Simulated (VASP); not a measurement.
# Bi2S2O (P4/nmm) in VASP: notebook, part 2 of 2

VASP 6.6.1. The steps go on from the part before.

**3. Single point, PBEsol (20.81 Å³/atom)**

This run uses another cell than the first one, of 20.81 Å³/atom.

Contents of INCAR:

```
PREC = Accurate ; ENCUT = 520
EDIFF = 1E-6 ; ISMEAR = 0
SIGMA = 0.02 ; LREAL = False
LASPH = True ; NELM = 100
ALGO = Normal ; ISIF = 2
LWAVE = False ; LCHARG = False
GGA = PS ; NBANDS = 59
```

Contents of KPOINTS:

```
Automatic mesh
0
Gamma
  8 8 2
```

Contents of POSCAR:

```
Bi2S2O
1.0
    3.9115083315      0.0000000000      0.0000000000
    0.0000000000      3.9115083315      0.0000000000
    0.0000000000      0.0000000000     13.6007050660
Bi S O
4 4 2
Direct
    0.0000000000      0.5000000000      0.8703416843
    0.5000000000      0.0000000000      0.1296583157
    0.5000000000      0.0000000000      0.5927260041
    0.0000000000      0.5000000000      0.4072739959
    0.5000000000      0.0000000000      0.8937962156
    0.0000000000      0.5000000000      0.1062037844
    0.0000000000      0.5000000000      0.6866278876
    0.5000000000      0.0000000000      0.3133721124
    0.0000000000      0.0000000000      0.5000000000
    0.5000000000      0.5000000000      0.5000000000
```

Potentials or basis: VASP PAW PBE potentials, release 64 (Bi_d, S, O).

Run with:

```bash
$ cat potpaw_PBE.64/Bi_d/POTCAR potpaw_PBE.64/S/POTCAR potpaw_PBE.64/O/POTCAR > POTCAR
$ mpirun -np 1 vasp_std > vasp.out
```

OUTCAR:

```text
PREC = Accurate
   ENCUT = 520
   EDIFF = 1E-6
   ISMEAR = 0
   LREAL = False
   LASPH = True
   NELM = 100
   ISIF = 2
   GGA = PS

 ion  position               nearest neighbor table
   1  0.000  0.500  0.870-   7 2.50   5 2.78   5 2.78   5 2.78   5 2.78   6 3.21
   2  0.500  0.000  0.130-   8 2.50   6 2.78   6 2.78   6 2.78   6 2.78   5 3.21
   3  0.500  0.000  0.593-   9 2.33  10 2.33  10 2.33   9 2.33   7 3.05   7 3.05   7 3.05   7 3.05
                             4 3.74   4 3.74   4 3.74   4 3.74
   4  0.000  0.500  0.407-   9 2.33  10 2.33   9 2.33  10 2.33   8 3.05   8 3.05   8 3.05   8 3.05
                             3 3.74   3 3.74   3 3.74   3 3.74
   5  0.500  0.000  0.894-   1 2.78   1 2.78   1 2.78   1 2.78   2 3.21
   6  0.000  0.500  0.106-   2 2.78   2 2.78   2 2.78   2 2.78   1 3.21
   7  0.000  0.500  0.687-   1 2.50   3 3.05   3 3.05   3 3.05   3 3.05
   8  0.500  0.000  0.313-   2 2.50   4 3.05   4 3.05   4 3.05   4 3.05
   9  0.000  0.000  0.500-   3 2.33   4 2.33   4 2.33   3 2.33
  10  0.500  0.500  0.500-   3 2.33   4 2.33   3 2.33   4 2.33

  LATTYP: Found a simple tetragonal cell.
 ALAT       =     3.9115083315
 C/A-ratio  =     3.4770998585

  Lattice vectors:

 A1 = (   3.9115083315,   0.0000000000,   0.0000000000)
 A2 = (   0.0000000000,   3.9115083315,   0.0000000000)
 A3 = (   0.0000000000,   0.0000000000,  13.6007050660)

Analysis of symmetry for initial positions (statically):
=====================================================================
 Subroutine PRICEL returns:
 Original cell was already a primitive cell.

 Routine SETGRP: Setting up the symmetry group for a
 simple tetragonal supercell.

 Subroutine GETGRP returns: Found 16 space group operations
 (whereof  8 operations were pure point group operations)
 out of a pool of 16 trial point group operations.

The static configuration has the point symmetry D_2d.
 The point group associated with its full space group is D_4h.

[... 155 lines left out ...]
   LHFCALC =     F    Hartree Fock is set to
   AEXX    =    0.0000 exact exchange contribution
   IVDW    =     0    specifies the selected vdW correction
   LEPSILON=     F    determine dielectric tensor
   LRPA    =     F    only Hartree local field effects (RPA)
 non-spin polarized calculation
 Gauss-broadening in eV      SIGMA  =   0.02
  energy-cutoff  :      520.00
  volume of cell :      208.09
 maximum number of plane-waves:      5644
 NGX is ok and might be reduce to    30
   NGX = 15   NGY = 15   NGZ = 51

 number of electron      95.9999998 magnetization

 Free energy of the ion-electron system (eV)
  ---------------------------------------------------
  ext. energy  EPLUGINS =         0.00000000
  ---------------------------------------------------
  free energy    TOTEN  =       -52.20209751 eV

  energy without entropy =      -52.20209751  energy(sigma->0) =      -52.20209751

 E-fermi :   6.3185     XC(G=0): -10.4598

 val. band max:        6.2149973552   @ k =   0.5000   0.0000   0.5000
 cond. band min:       7.1416080121   @ k =   0.5000   0.0000   0.5000
 fundamental gap:      0.9266106569
 Fermi energy:         6.3185135611

 k-point     1 :       0.0000    0.0000    0.0000
  band No.  band energies     occupation
      1     -16.5903      2.00000
      2     -16.5886      2.00000
      3     -16.5481      2.00000
      4     -16.5467      2.00000
      5     -16.5319      2.00000
      6     -16.5248      2.00000
[... 1477 lines left out ...]
     58      10.8808      0.00000
     59      11.8001      0.00000

 [... further k-points ...]

------------------------ aborting loop because EDIFF is reached ----------------------------------------

  FORCE on cell =-STRESS in cart. coord.  units (eV):
  Direction    XX          YY          ZZ          XY          YZ          ZX
  --------------------------------------------------------------------------------------
  -------------------------------------------------------------------------------------
  Total        2.7565987      2.7565987      2.7132035      0.0000000      0.0000000      0.0000000
  in kB       21.2243398     21.2243398     20.8902200      0.0000000      0.0000000      0.0000000
  external PRESSURE =      21.1129665 kB  Pullay stress =       0.0000000 kB

 VOLUME and BASIS-vectors are now :
 -----------------------------------------------------------------------------
  energy-cutoff  :      520.00
  volume of cell :      208.09
      direct lattice vectors                 reciprocal lattice vectors
     3.911508331  0.000000000  0.000000000     0.255655853  0.000000000  0.000000000
     0.000000000  3.911508331  0.000000000     0.000000000  0.255655853  0.000000000
     0.000000000  0.000000000 13.600705066     0.000000000  0.000000000  0.073525600

 POSITION                                       TOTAL-FORCE (eV/Angst)
 -----------------------------------------------------------------------------------
      0.00000      1.95575     11.83726        -0.000000      0.000000     -0.009455
      1.95575      0.00000      1.76344         0.000000      0.000000      0.009455
      1.95575      0.00000      8.06149         0.000000      0.000000      0.044279
      0.00000      1.95575      5.53921         0.000000      0.000000     -0.044279
      1.95575      0.00000     12.15626        -0.000000     -0.000000      0.007866
      0.00000      1.95575      1.44445        -0.000000      0.000000     -0.007866
      0.00000      1.95575      9.33862        -0.000000      0.000000      0.006312
      1.95575      0.00000      4.26208        -0.000000     -0.000000     -0.006312
      0.00000      0.00000      6.80035        -0.000000     -0.000000      0.000000
      1.95575      1.95575      6.80035        -0.000000      0.000000      0.000000
 -----------------------------------------------------------------------------------
    total drift:                                0.000000     -0.000000      0.000000

  FREE ENERGIE OF THE ION-ELECTRON SYSTEM (eV)
  ---------------------------------------------------
  free  energy   TOTEN  =       -52.2020975116 eV

  energy  without entropy=      -52.2020975116  energy(sigma->0) =      -52.20209751
```

Run time: 9.2 min. Hardware: 1 thread of Intel Xeon 8259CL, shared host; peak memory 0.45 GiB.

Results:

* Free energy: -52.2021 eV
* Pressure: 2.1 GPa
* Largest force: 0.044 eV/Å
* Band gap on the k mesh: 0.93 eV

Forces in eV/Å, atoms in the order of the input:
```
Bi   0.000  0.000 -0.009
Bi   0.000  0.000  0.009
Bi   0.000  0.000  0.044
Bi   0.000  0.000 -0.044
S    0.000  0.000  0.008
S    0.000  0.000 -0.008
S    0.000  0.000  0.006
S    0.000  0.000 -0.006
O    0.000  0.000  0.000
O    0.000  0.000  0.000
```

Caveat: the PAW data sets were made with another functional, which shifts forces and pressure a little; spin-orbit coupling is left out, which moves the levels of the heavy elements. A k mesh can miss the band edges.
